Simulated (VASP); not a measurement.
# K2GaAgF6 (I4/m) in VASP: a series of runs

Runs on K2GaAgF6. Level: PBEsol. Tasks: single point.

Program: VASP 6.6.1. These are calculated values, not measurements. Logs are shortened: lines on timing, memory, paths and dates and some standing lists are left out, and cuts for length are marked.

## (1) The cell of the first run

It takes space group I4/m (No. 87, tetragonal). Conventional cell: a = 6.022 Å, b = 6.022 Å, c = 8.516 Å, α = 90.00°, β = 90.00°, γ = 90.00°. Within 3.7 Å of K (site symmetry -4) lie 12 F at 2.82 to 3.24 Å and 4 Ag at 3.69 Å and 4 Ga at 3.69 Å. Ga (site symmetry 4/m) has 6 F at 1.90 to 1.91 Å within 2.5 Å. Ag (site symmetry 4/m) has 6 F at 2.35 to 2.40 Å within 3.1 Å. Within 2.5 Å of F (site symmetry m) lie 1 Ga at 1.91 Å and 1 Ag at 2.40 Å. Within 2.5 Å of F (site symmetry 4) lie 1 Ga at 1.90 Å and 1 Ag at 2.35 Å.

## (2) Single point, PBEsol

File INCAR:

```
PREC     = Accurate       # precision mode
ENCUT    = 520            # plane-wave cutoff, eV
EDIFF    = 1E-6           # SCF threshold, eV
ISMEAR   = 0              # smearing method
SIGMA    = 0.05           # smearing width, eV
LREAL    = F              # projectors in reciprocal space
LASPH    = T              # aspherical terms in the spheres
NELM     = 60             # most SCF steps
ALGO     = Normal         # electronic algorithm
ISIF     = 2              # what is computed and relaxed
LWAVE    = F              # write WAVECAR
LCHARG   = T              # write CHGCAR
GGA      = PS             # functional
LELF     = T              # ELF
LVHAR    = T            
NBANDS   = 53             # bands
```

File KPOINTS:

```
Automatic mesh
0
Gamma
  6 6 6
```

File POSCAR:

```
K2GaAgF6
1.0
    0.0000000000      4.2578773968      4.2578773968
    4.2578773968      0.0000000000      4.2578773968
    4.2578773968      4.2578773968      0.0000000000
K Ga Ag F
2 1 1 6
Direct
    0.2500000354      0.2500000354      0.2500000354
    0.7499999888      0.7499999888      0.7499999888
    0.0000000000      0.0000000000      0.0000000000
    0.4999999534      0.4999999534      0.4999999534
    0.1855875420      0.2563577807      0.8144123649
    0.2563576633      0.8144124823      0.7436422435
    0.8144124823      0.7436422435      0.1855874245
    0.2236513434      0.7763485634      0.2236513434
    0.7763486808      0.2236512260      0.7763486808
    0.7436421261      0.1855875420      0.2563577807
```

Potentials or basis: VASP PAW PBE potentials, release 64 (K_sv, Ga_d, Ag, F).

The run is started by

```console
$ cat potpaw_PBE.64/K_sv/POTCAR potpaw_PBE.64/Ga_d/POTCAR potpaw_PBE.64/Ag/POTCAR potpaw_PBE.64/F/POTCAR > POTCAR
$ mpirun -np 1 vasp_std > vasp.out
```

OUTCAR:

```text
PREC = Accurate
   ENCUT = 520
   EDIFF = 1E-6
   ISMEAR = 0
   LREAL = F
   LASPH = T
   NELM = 60
   ISIF = 2
   GGA = PS

 ion  position               nearest neighbor table
   1  0.250  0.250  0.250-  10 2.82   6 2.82   7 2.82   5 2.82   4 3.69   4 3.69   4 3.69   4 3.69

   2  0.750  0.750  0.750-   7 2.82   5 2.82  10 2.82   6 2.82   4 3.69   4 3.69   4 3.69   4 3.69

   3  0.000  0.000  0.000-   9 1.90   8 1.90   6 1.91   7 1.91   5 1.91  10 1.91
   4  0.500  0.500  0.500-   8 2.35   9 2.35  10 2.40   5 2.40   7 2.40   6 2.40   1 3.69   2 3.69
                             2 3.69   2 3.69   1 3.69   1 3.69   1 3.69   2 3.69
   5  0.186  0.256  0.814-   3 1.91   4 2.40   2 2.82   1 2.82
   6  0.256  0.814  0.744-   3 1.91   4 2.40   1 2.82   2 2.82
   7  0.814  0.744  0.186-   3 1.91   4 2.40   2 2.82   1 2.82
   8  0.224  0.776  0.224-   3 1.90   4 2.35
   9  0.776  0.224  0.776-   3 1.90   4 2.35
  10  0.744  0.186  0.256-   3 1.91   4 2.40   1 2.82   2 2.82

  LATTYP: Found a face centered cubic cell.
 ALAT       =     8.5157547936

  Lattice vectors:

 A1 = (   0.0000000000,   4.2578773968,   4.2578773968)
 A2 = (   4.2578773968,   0.0000000000,   4.2578773968)
 A3 = (   4.2578773968,   4.2578773968,   0.0000000000)

Analysis of symmetry for initial positions (statically):
=====================================================================
 Subroutine PRICEL returns:
 Original cell was already a primitive cell.

 Routine SETGRP: Setting up the symmetry group for a
 face centered cubic supercell.

 Subroutine GETGRP returns: Found  8 space group operations
 (whereof  8 operations were pure point group operations)
 out of a pool of 48 trial point group operations.

The static configuration has the point symmetry C_4h.

Analysis of symmetry for dynamics (positions and initial velocities):
=====================================================================
 Subroutine PRICEL returns:
 Original cell was already a primitive cell.

 Routine SETGRP: Setting up the symmetry group for a
 face centered cubic supercell.

 Subroutine GETGRP returns: Found  8 space group operations
 (whereof  8 operations were pure point group operations)
 out of a pool of 48 trial point group operations.

The dynamic configuration has the point symmetry C_4h.

 Subroutine INISYM returns: Found  8 space group operations
 (whereof  8 operations are pure point group operations),
 and found     1 'primitive' translations

[... 115 lines left out ...]
   NFREE  =      0    steps in history (QN), initial steepest desc. (CG)
   ISIF   =      2    stress and relaxation
   ISYM   =      2    0-nonsym 1-usesym 2-fastsym
   POTIM  = 0.5000    time-step for ionic-motion
   TEBEG  =    0.0;   TEEND  =   0.0 temperature during run
   PSTRESS=    0.0 pullay stress
   NELECT =      84.0000    total number of electrons
   NUPDOWN=      -1.0000    fix difference up-down
   EMIN   =  10.00;   EMAX   =-10.00  energy-range for DOS
   EFERMI =   0.00;   METHOD = LEGACY
   ISMEAR =     0;   SIGMA  =   0.05  broadening in eV -4-tet -1-fermi 0-gaus
   EFERMI_NEDOS =   21; number of points for ismear=-14 and -15
   IALGO  =     38    algorithm
   IMIX   =      4    mixing-type and parameters
     AMIX     =   0.40;   BMIX     =  1.00
     AMIX_MAG =   1.60;   BMIX_MAG =  1.00
  volume/ion in A,a.u.               =      15.44       104.19
  Fermi-wavevector in a.u.,A,eV,Ry     =   1.336487  2.525594 24.302697  1.786198
  Thomas-Fermi vector in A             =   2.465110
   LORBIT       =      0    0 simple, 1 ext, 2 COOP (PROOUT), +10 PAW based schemes
   GGA     = PS    functional components
   LHFCALC =     F    Hartree Fock is set to
   AEXX    =    0.0000 exact exchange contribution
   IVDW    =     0    specifies the selected vdW correction
   LEPSILON=     F    determine dielectric tensor
   LRPA    =     F    only Hartree local field effects (RPA)
 non-spin polarized calculation
 Gauss-broadening in eV      SIGMA  =   0.05
  energy-cutoff  :      520.00
  volume of cell :      154.39
 maximum number of plane-waves:      4184
 NGX is ok and might be reduce to    48
   NGX = 23   NGY = 23   NGZ = 23

 number of electron      84.0000016 magnetization

 Free energy of the ion-electron system (eV)
  ---------------------------------------------------
  ext. energy  EPLUGINS =         0.00000000
  ---------------------------------------------------
  free energy    TOTEN  =       -44.77003909 eV

  energy without entropy =      -44.77003909  energy(sigma->0) =      -44.77003909

 E-fermi :   0.8882     XC(G=0):  -9.5249

 val. band max:        0.6538213639   @ k =   0.0000   0.0000   0.0000
 cond. band min:       2.7383626290   @ k =   0.0000   0.0000   0.0000
 fundamental gap:      2.0845412651
 Fermi energy:         0.8882041326

 k-point     1 :       0.0000    0.0000    0.0000
  band No.  band energies     occupation
      1     -27.6560      2.00000
      2     -27.6316      2.00000
      3     -22.0660      2.00000
      4     -21.5153      2.00000
      5     -21.4725      2.00000
      6     -21.4725      2.00000
[... 1333 lines left out ...]
     52      10.1032      0.00000
     53      10.4135      0.00000

 [... further k-points ...]
[... 5 lines left out ...]
  --------------------------------------------------------------------------------------
  -------------------------------------------------------------------------------------
  Total       -0.5431579     -0.1121841     -0.5431579      0.0000000      0.0000000     -0.0000012
  in kB       -5.6367302     -1.1642132     -5.6367302      0.0000000      0.0000000     -0.0000127
  external PRESSURE =      -4.1458912 kB  Pullay stress =       0.0000000 kB

 VOLUME and BASIS-vectors are now :
 -----------------------------------------------------------------------------
  energy-cutoff  :      520.00
  volume of cell :      154.39
      direct lattice vectors                 reciprocal lattice vectors
     0.000000000  4.257877397  4.257877397    -0.117429403  0.117429403  0.117429403
     4.257877397  0.000000000  4.257877397     0.117429403 -0.117429403  0.117429403
     4.257877397  4.257877397  0.000000000     0.117429403  0.117429403 -0.117429403

 POSITION                                       TOTAL-FORCE (eV/Angst)
 -----------------------------------------------------------------------------------
      2.12894      2.12894      2.12894        -0.000000     -0.000000      0.000000
      6.38682      6.38682      6.38682        -0.000000     -0.000000      0.000000
      0.00000      0.00000      0.00000        -0.000000     -0.000000      0.000000
      4.25788      4.25788      4.25788        -0.000000     -0.000000      0.000000
      4.55921      4.25788      1.88175         0.080016     -0.000000      0.071230
      6.63401      4.25788      4.55921        -0.071230     -0.000000      0.080016
      3.95655      4.25788      6.63401        -0.080016     -0.000000     -0.071230
      4.25788      1.90456      4.25788        -0.000000      0.057201      0.000000
      4.25788      6.61120      4.25788        -0.000000     -0.057201      0.000000
      1.88175      4.25788      3.95655         0.071230     -0.000000     -0.080016
 -----------------------------------------------------------------------------------
    total drift:                                0.002929      0.002885      0.002816

  FREE ENERGIE OF THE ION-ELECTRON SYSTEM (eV)
  ---------------------------------------------------
  free  energy   TOTEN  =       -44.7700390861 eV

  energy  without entropy=      -44.7700390861  energy(sigma->0) =      -44.77003909
```

Run time: 9.5 min. Hardware: 1 thread of Intel Xeon 8259CL, shared host; peak memory 0.49 GiB.

Results:

```
Free energy            : -44.7700 eV
Pressure               : -0.4 GPa
Largest force          : 0.107 eV/Å
Band gap on the k mesh : 2.08 eV
```

Forces on the atoms (eV/Å):
```
K    0.000  0.000  0.000
K    0.000  0.000  0.000
Ga   0.000  0.000  0.000
Ag   0.000  0.000  0.000
F    0.080  0.000  0.071
F   -0.071  0.000  0.080
F   -0.080  0.000 -0.071
F    0.000  0.057  0.000
F    0.000 -0.057  0.000
F    0.071  0.000 -0.080
```

Caveat: the PAW data sets were made with another functional, which shifts forces and pressure a little.

## (3) Single point, PBEsol

File INCAR:

```
PREC = Accurate ; ENCUT = 520
EDIFF = 1E-7 ; ISMEAR = 0
SIGMA = 0.05 ; LREAL = False
LASPH = True ; NELM = 80
ALGO = Normal ; ISIF = 2
LWAVE = False ; LCHARG = True
GGA = PS ; LELF = True
LVHAR = True ; NBANDS = 53
```

File KPOINTS:

```
regular mesh
0
Gamma
  6 6 6
```

File POSCAR:

```
K2GaAgF6
1.0
    0.0000000000      4.2578773968      4.2578773968
    4.2578773968      0.0000000000      4.2578773968
    4.2578773968      4.2578773968      0.0000000000
K Ga Ag F
2 1 1 6
Direct
    0.2500000354      0.2500000354      0.2500000354
    0.7499999888      0.7499999888      0.7499999888
    0.0000000000      0.0000000000      0.0000000000
    0.4999999534      0.4999999534      0.4999999534
    0.2047647029      0.2402110030      0.7952352039
    0.2402110030      0.7952352039      0.7597889038
    0.7952350865      0.7597890213      0.2047648203
    0.2235615099      0.7764383969      0.2235615099
    0.7764385143      0.2235613925      0.7764385143
    0.7597890213      0.2047648203      0.2402108855
```

Potentials or basis: VASP PAW PBE potentials, release 64 (K_sv, Ga_d, Ag, F).

The run is started by

```console
$ cat potpaw_PBE.64/K_sv/POTCAR potpaw_PBE.64/Ga_d/POTCAR potpaw_PBE.64/Ag/POTCAR potpaw_PBE.64/F/POTCAR > POTCAR
$ mpirun -np 1 vasp_std > vasp.out
```

Wall time 9.9 min (1 thread of Intel Xeon 8259CL, shared host); peak memory 0.49 GiB.

Results (log left out):

| Quantity | Value |
| --- | --- |
| Free energy | -44.7260 eV |
| Pressure | -0.1 GPa |
| Largest force | 0.104 eV/Å |
| Band gap on the k mesh | 2.04 eV |

Forces in eV/Å, atoms in the order of the input:
```
K    0.000  0.000  0.000
K    0.000  0.000  0.000
Ga   0.000  0.000  0.000
Ag   0.000  0.000  0.000
F    0.067  0.000  0.079
F   -0.079  0.000  0.067
F   -0.067  0.000 -0.079
F    0.000  0.044  0.000
F    0.000 -0.044  0.000
F    0.079  0.000 -0.067
```

Levels at points of the mesh, in eV from the valence-band top:
```
           k point  band 40  band 41  band 42  band 43  band 44  band 45
(0.00, 0.00, 0.00)    -1.13    -0.04     0.00     2.04     6.74     6.74
(0.50, 0.00, 0.00)    -1.06    -0.31    -0.29     4.11     4.68     7.48
(0.50, 0.50, 0.00)    -0.97    -0.71    -0.01     4.45     6.06     6.25
(0.50, 0.00, 0.50)    -0.97    -0.72    -0.03     4.46     6.03     6.24
```

Caveat: the PAW data sets were made with another functional, which shifts forces and pressure a little.
